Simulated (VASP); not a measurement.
## How U changes Tb

Wanted: how far the results for Tb hang on the Hubbard correction. The start is a cell from a database of measured crystal structures.

Method: r2SCAN, spin-polarised from a ferromagnetic start; plane waves and PAW (Tb), in the first sound run; inputs show where later runs differ, in VASP 6.6.1.

Report form: the programs' logs are mostly left out.

### Step 1. The structure

The structure is hexagonal, space group P6_3/mmc (No. 194). Conventional cell: a = 3.601 Å, b = 3.601 Å, c = 5.694 Å, α = 90.00°, β = 90.00°, γ = 120.00°. Tb has 12 Tb at 3.53 to 3.60 Å nearest.

### Step 2. Series over U, start order fm, U 0

U penalises partly filled orbitals; repeating the run over U shows how far moments and gap depend on it.

INCAR reads:

```
SYSTEM = Tb
PREC = Accurate
ENCUT = 410
EDIFF = 1E-06
NELM = 150
ISMEAR = 0
SIGMA = 0.05
LREAL = .FALSE.
ALGO = Normal
METAGGA = R2SCAN
LASPH = .TRUE.
NBANDS = 30
ISPIN = 2
MAGMOM = 6 6
LMAXMIX = 6
AMIX = 0.2
BMIX = 1E-04
AMIX_MAG = 0.8
BMIX_MAG = 1E-04
LORBIT = 11
LWAVE = .FALSE.
LCHARG = .FALSE.
NEDOS = 1200
```

POSCAR reads:

```
Tb
1.0
    3.6010000000      0.0000000000      0.0000000000
   -1.8005000000      3.1185574790      0.0000000000
    0.0000000000      0.0000000000      5.6936000000
Tb
2
Direct
    0.6666666667      0.3333333333      0.7500000000
    0.3333333333      0.6666666667      0.2500000000
```

KPOINTS reads:

```
Automatic mesh
0
Gamma
6 6 3
0 0 0
```

PAW data sets: Tb (PBE family, release 64).

Started as:

```bash
mpirun -np 1 vasp_std
```

It took 5.2 min on 1 MPI rank of Intel Xeon Platinum 8259CL at 2.50GHz (Skylake/Cascade Lake), shared host; peak memory 0.21 GiB.

The magnetic state follows from one typed start and may not be the lowest. The k-mesh is coarse for a metal. SCAN-type functionals tend to overstate the moments of itinerant magnets. The PAW data sets were made with PBE, which is usual practice but a small mismatch for other functionals.

This step gave:

```yaml
electronic_cycles: 42
electrons: 38
free_energy_toten: -77.5587 eV
energy_at_zero_smearing: -77.5548 eV
fermi_energy: 2.933 eV
moment_of_the_cell_from_the_last_line_of_the_log: 13.56 μB
metallic: yes
```

Spin moment in the PAW sphere by atom:

```csv
atom,spin moment in the PAW sphere (μB)
Tb1,6.06
Tb2,6.06
```

Energy at zero smearing: -77.55477 eV.

### Step 3. Series over U, start order AFM, U 0

This step: r2SCAN, spin-polarised from an antiferromagnetic start; plane waves and PAW (Tb) (VASP 6.6.1).

Edit INCAR of step 2 so:

```diff
@@ -13,3 +13,3 @@
 ISPIN = 2
-MAGMOM = 6 6
+MAGMOM = 6 -6
 LMAXMIX = 6
```

POSCAR is that of step 2.

KPOINTS is that of step 2.

Started as:

```bash
mpirun -np 1 vasp_std
```

The job ended after 18 min (1 MPI rank; peak memory 0.21 GiB).

The electronic loop did not meet EDIFF within NELM cycles, so this run is left out of the comparison.

### Step 4. Series over U, start order fm, U 1

This step: r2SCAN, DFT+U (Tb f 1 eV), spin-polarised from a ferromagnetic start; plane waves and PAW (Tb) (VASP 6.6.1).

Edit INCAR of step 3 so:

```diff
@@ -13,3 +13,9 @@
 ISPIN = 2
-MAGMOM = 6 -6
+MAGMOM = 6 6
+LDAU = .TRUE.
+LDAUTYPE = 2
+LDAUL = 3
+LDAUU = 1
+LDAUJ = 0
+LDAUPRINT = 1
 LMAXMIX = 6
```

POSCAR is that of step 3.

KPOINTS is that of step 3.

Started as:

```bash
mpirun -np 1 vasp_std
```

Elapsed: 8.2 min, on 1 MPI rank; peak memory 0.21 GiB.

DFT+U on an f shell has many metastable occupations, and no search among them was made.

Spin moment in the PAW sphere by atom:

| atom | spin moment in the PAW sphere (μB) |
| --- | --- |
| Tb1 | 6.14 |
| Tb2 | 6.14 |

Energy at zero smearing: -77.39784 eV.

### Step 5. Series over U, start order AFM, U 1

This step: r2SCAN, DFT+U (Tb f 1 eV), spin-polarised from an antiferromagnetic start; plane waves and PAW (Tb) (VASP 6.6.1).

Edit INCAR of step 4 so:

```diff
@@ -13,3 +13,3 @@
 ISPIN = 2
-MAGMOM = 6 6
+MAGMOM = 6 -6
 LDAU = .TRUE.
```

POSCAR is that of step 4.

KPOINTS is that of step 4.

Started as:

```bash
mpirun -np 1 vasp_std
```

Elapsed: 5.3 min, on 1 MPI rank; peak memory 0.21 GiB.

Energy at zero smearing: -77.37556 eV.

The run ends at a pressure of -0.32 GPa.

### Step 6. Series over U, start order fm, U 2

This step: r2SCAN, DFT+U (Tb f 2 eV), spin-polarised from a ferromagnetic start; plane waves and PAW (Tb) (VASP 6.6.1).

Edit INCAR of step 5 so:

```diff
@@ -13,3 +13,3 @@
 ISPIN = 2
-MAGMOM = 6 -6
+MAGMOM = 6 6
 LDAU = .TRUE.
@@ -17,3 +17,3 @@
 LDAUL = 3
-LDAUU = 1
+LDAUU = 2
 LDAUJ = 0
```

POSCAR is that of step 5.

KPOINTS is that of step 5.

Started as:

```bash
mpirun -np 1 vasp_std
```

The job ended after 8.4 min (1 MPI rank; peak memory 0.21 GiB).

Spin moment in the PAW sphere by atom:

```
atom  spin moment in the PAW sphere (μB)
 Tb1                                6.15
 Tb2                                6.15
```

Energy at zero smearing: -77.28333 eV.

The run ends at a pressure of 0.77 GPa.

### Step 7. Series over U, start order AFM, U 2

This step: r2SCAN, DFT+U (Tb f 2 eV), spin-polarised from an antiferromagnetic start; plane waves and PAW (Tb) (VASP 6.6.1).

Edit INCAR of step 6 so:

```diff
@@ -13,3 +13,3 @@
 ISPIN = 2
-MAGMOM = 6 6
+MAGMOM = 6 -6
 LDAU = .TRUE.
```

POSCAR is that of step 6.

KPOINTS is that of step 6.

Started as:

```bash
mpirun -np 1 vasp_std
```

Wall time 7.5 min (1 MPI rank); peak memory 0.21 GiB.

Spin moment in the PAW sphere by atom:

| atom | spin moment in the PAW sphere (μB) |
| --- | --- |
| Tb1 | 6.10 |
| Tb2 | -6.10 |

Energy at zero smearing: -77.24678 eV.

The run ends at a pressure of -0.01 GPa.

### Step 8. Series over U, start order fm, U 5

This step: r2SCAN, DFT+U (Tb f 5 eV), spin-polarised from a ferromagnetic start; plane waves and PAW (Tb) (VASP 6.6.1).

Edit INCAR of step 7 so:

```diff
@@ -13,3 +13,3 @@
 ISPIN = 2
-MAGMOM = 6 -6
+MAGMOM = 6 6
 LDAU = .TRUE.
@@ -17,3 +17,3 @@
 LDAUL = 3
-LDAUU = 2
+LDAUU = 5
 LDAUJ = 0
```

POSCAR is that of step 7.

KPOINTS is that of step 7.

Started as:

```bash
mpirun -np 1 vasp_std
```

Wall time 19 min (1 MPI rank); peak memory 0.21 GiB.

The electronic loop did not meet EDIFF within NELM cycles, so this run is left out of the comparison.

### Step 9. Series over U, start order AFM, U 5

This step: r2SCAN, DFT+U (Tb f 5 eV), spin-polarised from an antiferromagnetic start; plane waves and PAW (Tb) (VASP 6.6.1).

Edit INCAR of step 8 so:

```diff
@@ -13,3 +13,3 @@
 ISPIN = 2
-MAGMOM = 6 6
+MAGMOM = 6 -6
 LDAU = .TRUE.
```

POSCAR is that of step 8.

KPOINTS is that of step 8.

Started as:

```bash
mpirun -np 1 vasp_std
```

Wall time 9 min (1 MPI rank); peak memory 0.21 GiB.

Energy at zero smearing: -76.96239 eV.

The run ends at a pressure of 0.47 GPa.

### Step 10. Series over U, start order fm, U 6

This step: r2SCAN, DFT+U (Tb f 6 eV), spin-polarised from a ferromagnetic start; plane waves and PAW (Tb) (VASP 6.6.1).

Edit INCAR of step 9 so:

```diff
@@ -13,8 +13,8 @@
 ISPIN = 2
-MAGMOM = 6 -6
+MAGMOM = 6 6
 LDAU = .TRUE.
-LDAUTYPE = 2
+LDAUTYPE = 4
 LDAUL = 3
-LDAUU = 5
-LDAUJ = 0
+LDAUU = 6
+LDAUJ = 0.9
 LDAUPRINT = 1
```

POSCAR is that of step 9.

KPOINTS is that of step 9.

Started as:

```bash
mpirun -np 1 vasp_std
```

Wall time 5.5 min (1 MPI rank); peak memory 0.21 GiB.

Energy at zero smearing: -65.17685 eV.

The run ends at a pressure of -2.95 GPa.

### Step 11. Series over U, start order AFM, U 6

This step: r2SCAN, DFT+U (Tb f 6 eV), spin-polarised from an antiferromagnetic start; plane waves and PAW (Tb) (VASP 6.6.1).

Edit INCAR of step 10 so:

```diff
@@ -13,3 +13,3 @@
 ISPIN = 2
-MAGMOM = 6 6
+MAGMOM = 6 -6
 LDAU = .TRUE.
```

POSCAR is that of step 10.

KPOINTS is that of step 10.

Started as:

```bash
mpirun -np 1 vasp_std
```

Elapsed: 6.3 min, on 1 MPI rank; peak memory 0.21 GiB.

Spin moment in the PAW sphere by atom:

```
atom  spin moment in the PAW sphere (μB)
 Tb1                                5.93
 Tb2                               -5.93
```

Energy at zero smearing: -65.17896 eV.

The run ends at a pressure of -2.98 GPa.

### Step 12. Summary

This step: DFT+U series, r2SCAN; plane waves and PAW (VASP 6.6.1).

This step runs nothing: it gathers the runs above.

Energies at different U are not comparable. U series, by row:

```
U (eV)  J (eV)  LDAUTYPE  start  energy (eV/atom)  mean moment (μB)  gap on the mesh (eV)  pressure (GPa)
     0       0         -     fm            -38.78             6.064                     0          0.8308
     1       0         2     fm             -38.7             6.138                     0          0.7471
     1       0         2    afm            -38.69             6.078                     0         -0.3158
     2       0         2     fm            -38.64             6.154                     0          0.7655
     2       0         2    afm            -38.62             6.103                     0        -0.01444
     5       0         2    afm            -38.48              6.12                     0          0.4747
     6     0.9         4     fm            -32.59             5.937                     0          -2.952
     6     0.9         4    afm            -32.59             5.934                     0          -2.976
```

### Step 13. Outcome

```
U = 0 eV, J = 0 eV, fm start    : mean size of the moments 6.06 μB
U = 1 eV, J = 0 eV, fm start    : mean size of the moments 6.14 μB
U = 1 eV, J = 0 eV, afm start   : mean size of the moments 6.08 μB
U = 2 eV, J = 0 eV, fm start    : mean size of the moments 6.15 μB
U = 2 eV, J = 0 eV, afm start   : mean size of the moments 6.10 μB
U = 5 eV, J = 0 eV, afm start   : mean size of the moments 6.12 μB
U = 6 eV, J = 0.9 eV, fm start  : mean size of the moments 5.94 μB
U = 6 eV, J = 0.9 eV, afm start : mean size of the moments 5.93 μB
```

For the ferromagnetic start without J, from U = 0 to 2 eV the mean moment goes from 6.06 to 6.15 μB, the cell stays metallic, and the pressure goes from 0.8 to 0.8 GPa. A jump between neighbouring rows can also mean that the runs ended in different spin or orbital states. U acts inside the PAW spheres, so the same number means something else in a code with other projectors.

[Lines on the potential files, build, host, timing and source positions are cut from VASP's logs without a mark.]

[Logs are printed without paths, hosts, clocks, repeated set-up lines and the standing remarks that a program may print on its own settings, such as how far it seeks lower states.]

[Hosts, paths, dates, database ids (printed as entryN), source tags and the programs' standing remarks are cut or masked in the printed files.]

[Runs that stopped without an error message from VASP are left out.]

[In band tables of VASP the shares of atoms and orbitals are scaled to a sum of 1 inside the atoms' spheres.]
